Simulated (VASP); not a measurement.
# Ba2SrP2O8 (R-3m) in VASP: electric field gradients with r2SCAN

Aim: the electric field gradients of Ba2SrP2O8 with r2SCAN.

All numbers are computed with VASP 6.6.1; they aren't measurements. Logs are shortened: lines on timing, memory, paths and dates and some standing lists are left out, and cuts for length are marked.

### 1 The cell of the first run

Symmetry: R-3m, No. 166, trigonal system. The conventional cell has a = 5.613 Å, b = 5.613 Å, c = 21.082 Å, α = 90.00°, β = 90.00°, γ = 120.00°. Ba (site symmetry 3m) has 10 O at 2.58 to 2.97 Å and 3 P at 3.44 Å within 3.5 Å. Within 3.6 Å of Sr (site symmetry -3m) lie 12 O at 2.68 to 3.24 Å and 6 P at 3.57 Å. P (site symmetry 3m) has 4 O at 1.54 to 1.57 Å within 2.1 Å. O (site symmetry m) has 1 P at 1.57 Å within 2.1 Å. O (site symmetry 3m) has 1 P at 1.54 Å within 2.1 Å.

### 2 Electric field gradients, r2SCAN

POSCAR reads:

```
Ba2SrP2O8
1.0
    2.8065369739      1.6203548774      7.0274790679
   -2.8065369739      1.6203548774      7.0274790679
    0.0000000000     -3.2407097547      7.0274790679
Ba Sr P O
2 1 2 8
Direct
    0.2085840000      0.2085840000      0.2085840000
    0.7914160000      0.7914160000      0.7914160000
    0.0000000000      0.0000000000      0.0000000000
    0.4038550000      0.4038550000      0.4038550000
    0.5961450000      0.5961450000      0.5961450000
    0.7324650000      0.2769640000      0.2769640000
    0.2769640000      0.7324650000      0.2769640000
    0.2769640000      0.2769640000      0.7324650000
    0.2675350000      0.7230360000      0.7230360000
    0.7230360000      0.2675350000      0.7230360000
    0.7230360000      0.7230360000      0.2675350000
    0.3307340000      0.3307340000      0.3307340000
    0.6692660000      0.6692660000      0.6692660000
```

INCAR.step1 reads:

```
ALGO     = Normal         # electronic algorithm
EDIFF    = 1E-4           # SCF threshold, eV
ENCUT    = 520            # plane-wave cutoff, eV
GGA      = PE             # functional
ISMEAR   = -1             # smearing method
LASPH    = T              # aspherical terms in the spheres
LCHARG   = F              # write CHGCAR
LREAL    = F              # projectors in reciprocal space
LWAVE    = T              # write WAVECAR
NBANDS   = 56             # bands
NELM     = 100            # most SCF steps
PREC     = Accurate       # precision mode
SIGMA    = 0.02           # smearing width, eV
```

INCAR.step2 reads:

```
ALGO     = Normal         # electronic algorithm
EDIFF    = 1E-8           # SCF threshold, eV
ENCUT    = 520            # plane-wave cutoff, eV
ISIF     = 2              # what is computed and relaxed
ISMEAR   = -1             # smearing method
ISTART   = 1            
LASPH    = T              # aspherical terms in the spheres
LCHARG   = F              # write CHGCAR
LEFG     = T            
LMIXTAU  = T            
LREAL    = F              # projectors in reciprocal space
LWAVE    = F              # write WAVECAR
METAGGA  = R2SCAN         # meta-GGA
NBANDS   = 56             # bands
NELM     = 100            # most SCF steps
PREC     = Accurate       # precision mode
SIGMA    = 0.02           # smearing width, eV
```

KPOINTS reads:

```
k-points
0
Gamma
  5 5 5
```

Potentials or basis: VASP PAW PBE potentials, release 64 (Ba_sv, Sr_sv, P, O).

Command:

```console
cat potpaw_PBE.64/Ba_sv/POTCAR potpaw_PBE.64/Sr_sv/POTCAR potpaw_PBE.64/P/POTCAR potpaw_PBE.64/O/POTCAR > POTCAR
cp INCAR.step1 INCAR
mpirun -np 1 vasp_std > vasp.out
cp INCAR.step2 INCAR
mpirun -np 1 vasp_std > vasp.out
```

OUTCAR:

```text
EDIFF = 1E-8
   ENCUT = 520
   ISIF = 2
   ISMEAR = -1
   ISTART = 1
   LASPH = T
   LREAL = F
   METAGGA = R2SCAN
   NELM = 100
   PREC = Accurate

 ion  position               nearest neighbor table
   1  0.209  0.209  0.209-  12 2.58  10 2.88   9 2.88   9 2.88  10 2.88  11 2.88  11 2.88   8 2.97
                             6 2.97   7 2.97   5 3.44   5 3.44   5 3.44   2 3.69   2 3.69   2 3.69
   2  0.791  0.791  0.791-  13 2.58   6 2.88   7 2.88   6 2.88   7 2.88   8 2.88   8 2.88  11 2.97
                             9 2.97  10 2.97   4 3.44   4 3.44   4 3.44   1 3.69   1 3.69   1 3.69
   3  0.000  0.000  0.000-   6 2.68   7 2.68   9 2.68  10 2.68   8 2.68  11 2.68  13 3.24  12 3.24
                            13 3.24  13 3.24  12 3.24  12 3.24   4 3.57   5 3.57   4 3.57   5 3.57
   4  0.404  0.404  0.404-  12 1.54   8 1.57   6 1.57   7 1.57   2 3.44   2 3.44   2 3.44   3 3.57
                             3 3.57   3 3.57
   5  0.596  0.596  0.596-  13 1.54  11 1.57   9 1.57  10 1.57   1 3.44   1 3.44   1 3.44   3 3.57
                             3 3.57   3 3.57
   6  0.732  0.277  0.277-   4 1.57   3 2.68   2 2.88   2 2.88   1 2.97
   7  0.277  0.732  0.277-   4 1.57   3 2.68   2 2.88   2 2.88   1 2.97
   8  0.277  0.277  0.732-   4 1.57   3 2.68   2 2.88   2 2.88   1 2.97
   9  0.268  0.723  0.723-   5 1.57   3 2.68   1 2.88   1 2.88   2 2.97
  10  0.723  0.268  0.723-   5 1.57   3 2.68   1 2.88   1 2.88   2 2.97
  11  0.723  0.723  0.268-   5 1.57   3 2.68   1 2.88   1 2.88   2 2.97
  12  0.331  0.331  0.331-   4 1.54   1 2.58   3 3.24   3 3.24   3 3.24
  13  0.669  0.669  0.669-   5 1.54   2 2.58   3 3.24   3 3.24   3 3.24

  LATTYP: Found a trigonal (rhomboedric) cell.
 ALAT       =     7.7387118931
 COS(alpha) =     0.7369525023

  Lattice vectors:

 A1 = (   2.8065369739,   1.6203548774,   7.0274790679)
 A2 = (  -2.8065369739,   1.6203548774,   7.0274790679)
 A3 = (   0.0000000000,  -3.2407097547,   7.0274790679)

Analysis of symmetry for initial positions (statically):
=====================================================================
 Subroutine PRICEL returns:
 Original cell was already a primitive cell.

 Routine SETGRP: Setting up the symmetry group for a
 trigonal (rhombohedral) supercell.

 Subroutine GETGRP returns: Found 12 space group operations
 (whereof 12 operations were pure point group operations)
 out of a pool of 12 trial point group operations.

The static configuration has the point symmetry D_3d.

Analysis of symmetry for dynamics (positions and initial velocities):
=====================================================================
 Subroutine PRICEL returns:
 Original cell was already a primitive cell.

 Routine SETGRP: Setting up the symmetry group for a
 trigonal (rhombohedral) supercell.

 Subroutine GETGRP returns: Found 12 space group operations
 (whereof 12 operations were pure point group operations)
 out of a pool of 12 trial point group operations.

The dynamic configuration has the point symmetry D_3d.

 Subroutine INISYM returns: Found 12 space group operations
 (whereof 12 operations are pure point group operations),
 and found     1 'primitive' translations

----------------------------------------------------------------------------------------

                                     Primitive cell

  volume of cell :     191.7484

  direct lattice vectors                    reciprocal lattice vectors
     2.806536974  1.620354877  7.027479068     0.178155501  0.102858126  0.047432846
    -2.806536974  1.620354877  7.027479068    -0.178155501  0.102858126  0.047432846
     0.000000000 -3.240709755  7.027479068     0.000000000 -0.205716253  0.047432846

  length of vectors
     7.738711893  7.738711893  7.738711893     0.211113835  0.211113835  0.211113835

  position of ions in fractional coordinates (direct lattice)
     0.208584000  0.208584000  0.208584000
     0.791416000  0.791416000  0.791416000
     0.000000000  0.000000000  0.000000000
     0.403855000  0.403855000  0.403855000
     0.596145000  0.596145000  0.596145000
     0.732465000  0.276964000  0.276964000
     0.276964000  0.732465000  0.276964000
     0.276964000  0.276964000  0.732465000
[... 120 lines left out ...]
  volume of cell :      191.75
 maximum number of plane-waves:      5195
 NGX is ok and might be reduce to    60
   NGX = 29   NGY = 29   NGZ = 29

 number of electron      87.9999997 magnetization

 Free energy of the ion-electron system (eV)
  ---------------------------------------------------
  ext. energy  EPLUGINS =         0.00000000
  ---------------------------------------------------
  free energy    TOTEN  =      -174.56522118 eV

  energy without entropy =     -174.56522118  energy(sigma->0) =     -174.56522118

 E-fermi :   2.0488     XC(G=0): -10.5382

 val. band max:        1.5179950177   @ k =   0.4000   0.4000   0.4000
 cond. band min:       7.4962766789   @ k =  -0.4000   0.4000   0.4000
 fundamental gap:      5.9782816612
 Fermi energy:         2.0488247113

 k-point     1 :       0.0000    0.0000    0.0000
  band No.  band energies     occupation
      1     -32.1445      2.00000
      2     -24.3568      2.00000
      3     -24.1283      2.00000
      4     -19.2536      2.00000
      5     -19.2015      2.00000
      6     -16.8595      2.00000
[... 1110 lines left out ...]
     55      10.5493      0.00000
     56      10.5934      0.00000

------------------------ aborting loop because EDIFF is reached ----------------------------------------

  FORCE on cell =-STRESS in cart. coord.  units (eV):
  Direction    XX          YY          ZZ          XY          YZ          ZX
  --------------------------------------------------------------------------------------
  -------------------------------------------------------------------------------------
  Total       -4.5676907     -4.5676907     -5.0200386      0.0000000     -0.0000000      0.0000000
  in kB      -38.1659035    -38.1659035    -41.9455524      0.0000000     -0.0000000      0.0000000
  external PRESSURE =     -39.4257865 kB  Pullay stress =       0.0000000 kB

 VOLUME and BASIS-vectors are now :
 -----------------------------------------------------------------------------
  energy-cutoff  :      520.00
  volume of cell :      191.75
      direct lattice vectors                 reciprocal lattice vectors
     2.806536974  1.620354877  7.027479068     0.178155501  0.102858126  0.047432846
    -2.806536974  1.620354877  7.027479068    -0.178155501  0.102858126  0.047432846
     0.000000000 -3.240709755  7.027479068     0.000000000 -0.205716253  0.047432846

 POSITION                                       TOTAL-FORCE (eV/Angst)
 -----------------------------------------------------------------------------------
      0.00000      0.00000      4.39746        -0.000000     -0.000000     -0.079882
      0.00000      0.00000     16.68498        -0.000000      0.000000      0.079882
      0.00000      0.00000      0.00000        -0.000000      0.000000      0.000000
      0.00000      0.00000      8.51425        -0.000000     -0.000000     -0.128641
      0.00000      0.00000     12.56819        -0.000000      0.000000      0.128641
      1.27838      0.73807      9.04010        -0.475109     -0.274305     -0.212072
     -1.27838      0.73807      9.04010         0.475109     -0.274305     -0.212072
      0.00000     -1.47615      9.04010        -0.000000      0.548609     -0.212072
     -1.27838     -0.73807     12.04234         0.475109      0.274305      0.212072
      1.27838     -0.73807     12.04234        -0.475109      0.274305      0.212072
      0.00000      1.47615     12.04234        -0.000000     -0.548609      0.212072
      0.00000      0.00000      6.97268        -0.000000      0.000000      0.671881
      0.00000      0.00000     14.10976        -0.000000     -0.000000     -0.671881
 -----------------------------------------------------------------------------------
    total drift:                               -0.000000     -0.000000      0.000000

  FREE ENERGIE OF THE ION-ELECTRON SYSTEM (eV)
  ---------------------------------------------------
  free  energy   TOTEN  =      -174.5652211808 eV

  energy  without entropy=     -174.5652211808  energy(sigma->0) =     -174.56522118

 Electric field gradients (V/A^2)
---------------------------------------------------------------------
 ion       V_xx      V_yy      V_zz      V_xy      V_xz      V_yz
---------------------------------------------------------------------
   1      23.549    23.549   -47.098     0.000     0.000    -0.000
   2      23.549    23.549   -47.098     0.000     0.000    -0.000
   3      38.775    38.775   -77.550    -0.000     0.000    -0.000
   4       5.172     5.172   -10.344    -0.000     0.000    -0.000
   5       5.172     5.172   -10.344    -0.000     0.000    -0.000
   6      42.209    -8.523   -33.686    43.935    36.055    20.816
   7      42.209    -8.523   -33.686   -43.935   -36.055    20.816
   8     -33.889    67.575   -33.686    -0.000     0.000   -41.633
   9      42.209    -8.523   -33.686    43.935    36.055    20.816
  10      42.209    -8.523   -33.686   -43.935   -36.055    20.816
  11     -33.889    67.575   -33.686     0.000    -0.000   -41.633
  12     -40.306   -40.306    80.612    -0.000    -0.000    -0.000
  13     -40.306   -40.306    80.612    -0.000    -0.000    -0.000
---------------------------------------------------------------------

 Electric field gradients after diagonalization (V/A^2)
 (convention: |V_zz| > |V_xx| > |V_yy|)
----------------------------------------------------------------------
 ion       V_xx      V_yy      V_zz     asymmetry (V_yy - V_xx)/ V_zz
----------------------------------------------------------------------
   1      23.549    23.549   -47.098       0.000
   2      23.549    23.549   -47.098       0.000
   3      38.775    38.775   -77.550       0.000
   4       5.172     5.172   -10.344       0.000
   5       5.172     5.172   -10.344       0.000
   6     -48.605   -33.889    82.494       0.178
   7     -48.605   -33.889    82.494       0.178
   8     -48.605   -33.889    82.494       0.178
   9     -48.605   -33.889    82.494       0.178
  10     -48.605   -33.889    82.494       0.178
  11     -48.605   -33.889    82.494       0.178
  12     -40.306   -40.306    80.612       0.000
  13     -40.306   -40.306    80.612       0.000
----------------------------------------------------------------------

           NMR quadrupolar parameters

 Cq : quadrupolar parameter    Cq=e*Q*V_zz/h
 eta: asymmetry parameters     (V_yy - V_xx)/ V_zz
 Q  : nuclear electric quadrupole moment in mb (millibarn)
----------------------------------------------------------------------
 ion       Cq(MHz)       eta       Q (mb)
----------------------------------------------------------------------
   1      -0.114       0.000       1.000
   2      -0.114       0.000       1.000
   3      -0.188       0.000       1.000
   4      -0.025       0.000       1.000
   5      -0.025       0.000       1.000
   6       0.199       0.178       1.000
   7       0.199       0.178       1.000
   8       0.199       0.178       1.000
   9       0.199       0.178       1.000
  10       0.199       0.178       1.000
  11       0.199       0.178       1.000
  12       0.195       0.000       1.000
  13       0.195       0.000       1.000
----------------------------------------------------------------------
```

It took 39 min on 1 thread of Intel Xeon Platinum 8259CL at 2.50GHz (Skylake/Cascade Lake), shared host; peak memory 0.67 GiB.

Results:

* Free energy: -174.5652 eV
* Pressure: -3.9 GPa
* Largest force: 0.672 eV/Å
* Band gap on the k mesh: 5.98 eV (least direct gap 5.99 eV)
* Largest electric field gradient by atom: Ba -47.1; Sr -77.5; P -10.3; O +82.5, +80.6 (each value once) V/Å²

Forces on the atoms (eV/Å):
```
Ba   0.000  0.000 -0.080
Ba   0.000  0.000  0.080
Sr   0.000  0.000  0.000
P    0.000  0.000 -0.129
P    0.000  0.000  0.129
O   -0.475 -0.274 -0.212
O    0.475 -0.274 -0.212
O    0.000  0.549 -0.212
O    0.475  0.274  0.212
O   -0.475  0.274  0.212
O    0.000 -0.549  0.212
O    0.000  0.000  0.672
O    0.000  0.000 -0.672
```

Levels at points of the mesh, in eV from the valence-band top:
| k point | band 40 | band 41 | band 42 | band 43 | band 44 | band 45 | band 46 | band 47 | band 48 | band 49 |
| --- | --- | --- | --- | --- | --- | --- | --- | --- | --- | --- |
| (0.00, 0.00, 0.00) | -0.31 | -0.31 | -0.31 | -0.29 | -0.29 | 6.15 | 6.39 | 6.39 | 7.42 | 7.42 |

Electric field gradients, principal values (V/Å²):
| atom | least | middle | greatest (by size) |
| --- | --- | --- | --- |
| 1 Ba | 23.549 | 23.549 | -47.098 |
| 2 Ba | 23.549 | 23.549 | -47.098 |
| 3 Sr | 38.775 | 38.775 | -77.550 |
| 4 P | 5.172 | 5.172 | -10.344 |
| 5 P | 5.172 | 5.172 | -10.344 |
| 6 O | -33.889 | -48.605 | 82.494 |
| 7 O | -33.889 | -48.605 | 82.494 |
| 8 O | -33.889 | -48.605 | 82.494 |
| 9 O | -33.889 | -48.605 | 82.494 |
| 10 O | -33.889 | -48.605 | 82.494 |
| 11 O | -33.889 | -48.605 | 82.494 |
| 12 O | -40.306 | -40.306 | 80.612 |
| 13 O | -40.306 | -40.306 | 80.612 |

Caveat: the cell stands under tension; without QUAD_EFG the Cq values of the log hold for a quadrupole moment of 1 mb, not for the nuclei; the PAW data sets were made with another functional, which shifts forces and pressure a little; spin-orbit coupling is left out, which moves the levels of the heavy elements.
